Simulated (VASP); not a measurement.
# Gap, carriers and strain in TlBr, part 3 of 8

Aim: the gap of TlBr, the masses at its band edges and their response to strain. The start is a computed cell from the Materials Project.

VASP 6.6.1, plane waves and PAW; the level of theory is named at each step.

Still holding for the runs below: LASPH is switched on together with spin-orbit coupling, so the change from the scalar run holds both.

So far, least gap on mesh and path (eV): step 3 (bands on a dense mesh, LDA) 1.93; step 5 (bands with spin-orbit coupling, LDA, spin-orbit coupling) 1.75.

## Step 6: Effective masses with spin-orbit coupling

Level of this step: LDA, spin-orbit coupling; plane waves and PAW (Tl_d, Br) (VASP).

The masses are taken again with the coupling, at the edges of the step before.

Input file INCAR:

```
SYSTEM = TlBr
PREC = Accurate
ENCUT = 400
EDIFF = 1E-08
NELM = 100
ISMEAR = 0
SIGMA = 0.02
LREAL = .FALSE.
ALGO = Normal
GGA = CA
LNONCOLLINEAR = .TRUE.
MAGMOM = 0 0 0 0 0 0
NBANDS = 32
GGA_COMPAT = .FALSE.
LASPH = .TRUE.
LSORBIT = .TRUE.
LORBIT = 11
LWAVE = .FALSE.
LCHARG = .FALSE.
KPAR = 4
```

Input file POSCAR:

```
TlBr
1.0
    0.0000000000      3.3420420000      3.3420420000
    3.3420420000      0.0000000000      3.3420420000
    3.3420420000      3.3420420000      0.0000000000
Tl Br
1 1
Direct
    0.0000000000      0.0000000000      0.0000000000
    0.5000000000      0.5000000000      0.5000000000
```

Input file KPOINTS:

```
Automatic mesh
0
Gamma
8 8 8
0 0 0
```

Input file KPOINTS_OPT:

```
points round the band edges
26
Reciprocal
  0.5000000000   0.0000000000   0.0000000000 1
  0.5000000000   0.0000000000   0.0000000000 1
  0.5000000000  -0.0042552200  -0.0042552200 1
  0.5000000000   0.0042552200   0.0042552200 1
  0.4957447800   0.0000000000  -0.0042552200 1
  0.5042552200   0.0000000000   0.0042552200 1
  0.4957447800  -0.0042552200   0.0000000000 1
  0.5042552200   0.0042552200   0.0000000000 1
  0.5000000000  -0.0159570751  -0.0159570751 1
  0.5000000000   0.0159570751   0.0159570751 1
  0.4840429249   0.0000000000  -0.0159570751 1
  0.5159570751   0.0000000000   0.0159570751 1
  0.4840429249  -0.0159570751   0.0000000000 1
  0.5159570751   0.0159570751   0.0000000000 1
  0.5000000000  -0.0042552200  -0.0042552200 1
  0.5000000000   0.0042552200   0.0042552200 1
  0.4957447800   0.0000000000  -0.0042552200 1
  0.5042552200   0.0000000000   0.0042552200 1
  0.4957447800  -0.0042552200   0.0000000000 1
  0.5042552200   0.0042552200   0.0000000000 1
  0.5000000000  -0.0159570751  -0.0159570751 1
  0.5000000000   0.0159570751   0.0159570751 1
  0.4840429249   0.0000000000  -0.0159570751 1
  0.5159570751   0.0000000000   0.0159570751 1
  0.4840429249  -0.0159570751   0.0000000000 1
  0.5159570751   0.0159570751   0.0000000000 1
```

Potentials, in the order of the species: Tl_d and Br (LDA family, release 64).

Launch:

```console
> mpirun -np 4 vasp_ncl
```

The program printed:

```text
[... set-up lines as in an earlier step ...]
 entering main loop
       N       E                     dE             d eps       ncg     rms          rms(c)
[... 11 cycles as in an earlier step ...]
DAV:  12    -0.667762243568E+01   -0.43970E-06   -0.61840E-06  2160   0.120E-02    0.431E-03
DAV:  13    -0.667762240806E+01    0.27621E-07   -0.81030E-07  2184   0.576E-03    0.283E-03
DAV:  14    -0.667762225078E+01    0.15728E-06   -0.45787E-07  2136   0.406E-03    0.113E-03
DAV:  15    -0.667762226477E+01   -0.13988E-07   -0.87309E-08  2144   0.142E-03    0.521E-04
DAV:  16    -0.667762226459E+01    0.17735E-09   -0.18410E-09  1376   0.307E-04
   1 F= -.66776223E+01 E0= -.66776223E+01  d E =-.538952E-21  mag=    -0.0000     0.0000     0.0000
 Start KPOINTS_OPT (optional k-point list driver)
k-point batch [1-26\26]
       N       E                     dE             ncg
DAV:   1    -0.500558701382E+03   -0.11292E+05     1728
DAV:   2    -0.296810256597E+04   -0.24675E+04     1912
DAV:   3    -0.310903660657E+04   -0.14093E+03     2016
DAV:   4    -0.311027948405E+04   -0.12429E+01     1984
DAV:   5    -0.311029574589E+04   -0.16262E-01     2024
DAV:   6    -0.311029609967E+04   -0.35378E-03     1968
DAV:   7    -0.311029611206E+04   -0.12387E-04     2064
DAV:   8    -0.311029611255E+04   -0.49199E-06     1968
DAV:   9    -0.311029611257E+04   -0.20518E-07     1608
DAV:  10    -0.311029611258E+04   -0.23138E-08     1400
```

Wall time 64 s (4 MPI ranks of AMD EPYC 7R43, shared host); peak memory 1.2 GiB.

Parts of OUTCAR (step 6):

```text
   NELECT =      20.0000    total number of electrons

 E-fermi :   1.2543

 k-point     1 :       0.0000    0.0000    0.0000
  band No.  band energies     occupation
    ...
     16      -0.8645      1.00000
     17      -0.3307      1.00000
     18      -0.3307      1.00000
     19      -0.3307      1.00000
     20      -0.3307      1.00000
     21       5.8442      0.00000
     22       5.8442      0.00000
     23       7.7111      0.00000
     24       7.7111      0.00000
     25       7.7111      0.00000
    ...

  Total       -1.1695705     -1.1695705     -1.1695705      0.0000000      0.0000000      0.0000000
  in kB      -25.0998591    -25.0998591    -25.0998591      0.0000000      0.0000000      0.0000000
  external PRESSURE =     -25.0998591 kB  Pullay stress =       0.0000000 kB

 POSITION                                       TOTAL-FORCE (eV/Angst)
 -----------------------------------------------------------------------------------
      0.00000      0.00000      0.00000         0.000000      0.000000      0.000000
      3.34204      3.34204      3.34204        -0.000000     -0.000000     -0.000000
 -----------------------------------------------------------------------------------
    total drift:                               -0.000000     -0.000000     -0.000000

  FREE ENERGIE OF THE ION-ELECTRON SYSTEM (eV)
  ---------------------------------------------------
  free  energy   TOTEN  =        -6.6776222646 eV

  energy  without entropy=       -6.6776222646  energy(sigma->0) =       -6.67762226

 Spin-Orbit-Coupling matrix elements
 Ion:    1  E_soc:     -0.3944092
 Ion:    2  E_soc:     -0.0652048

 magnetization (x)
# of ion       s       p       d       tot
------------------------------------------
    1       -0.000  -0.000   0.000  -0.000
    2        0.000   0.000   0.000   0.000
--------------------------------------------------
tot         -0.000  -0.000   0.000  -0.000

 magnetization (y)
# of ion       s       p       d       tot
------------------------------------------
    1       -0.000  -0.000   0.000  -0.000
    2        0.000   0.000  -0.000   0.000
--------------------------------------------------
tot         -0.000  -0.000  -0.000  -0.000

 magnetization (z)
# of ion       s       p       d       tot
------------------------------------------
    1        0.000   0.000   0.000   0.000
    2        0.000   0.000   0.000   0.000
--------------------------------------------------
tot          0.000   0.000   0.000   0.000

[... 9 parts as in an earlier step ...]

[... 8 further parts left out ...]
```

This step gave:

- SCF cycles: 16
- Fermi energy: 1.254 eV
- pressure: -2.510 GPa

The spin moment in the PAW sphere vanishes on all atoms.

On-site spin-orbit energy by atom:

| atom | on-site spin-orbit energy (eV) |
| --- | --- |
| Tl1 | -0.394 |
| Br2 | -0.065 |

Central differences; holes have negative curvature. Effective masses along the Cartesian axes:

| edge | band from the gap | direction | step (Å⁻¹) | mass (electron masses) |
| --- | --- | --- | --- | --- |
| VBM | -1 | x | 0.008 | -0.3817 |
| VBM | -2 | x | 0.008 | -0.3817 |
| VBM | -1 | y | 0.008 | -0.3817 |
| VBM | -2 | y | 0.008 | -0.3817 |
| VBM | -1 | z | 0.008 | -0.3817 |
| VBM | -2 | z | 0.008 | -0.3817 |
| VBM | -1 | x | 0.03 | -0.3831 |
| VBM | -2 | x | 0.03 | -0.3831 |
| VBM | -1 | y | 0.03 | -0.3831 |
| VBM | -2 | y | 0.03 | -0.3831 |
| VBM | -1 | z | 0.03 | -0.3831 |
| VBM | -2 | z | 0.03 | -0.3831 |
| CBM | 1 | x | 0.008 | 0.2973 |
| CBM | 2 | x | 0.008 | 0.2973 |
| CBM | 1 | y | 0.008 | 0.2973 |
| CBM | 2 | y | 0.008 | 0.2973 |
| CBM | 1 | z | 0.008 | 0.2973 |
| CBM | 2 | z | 0.008 | 0.2973 |
| CBM | 1 | x | 0.03 | 0.3005 |
| CBM | 2 | x | 0.03 | 0.3005 |
| CBM | 1 | y | 0.03 | 0.3005 |
| CBM | 2 | y | 0.03 | 0.3005 |
| CBM | 1 | z | 0.03 | 0.3005 |
| CBM | 2 | z | 0.03 | 0.3005 |

(Continued in part 4 of 8.)

[Lines on the potential files, build, host, timing and source positions are cut from VASP's logs without a mark.]

[Logs are printed without paths, hosts, clocks, repeated set-up lines and the standing remarks that a program may print on its own settings, such as how far it seeks lower states.]

[Hosts, paths, dates, database ids (printed as entryN), source tags and the programs' standing remarks are cut or masked in the printed files.]

[In band tables of VASP the shares of atoms and orbitals are scaled to a sum of 1 inside the atoms' spheres.]
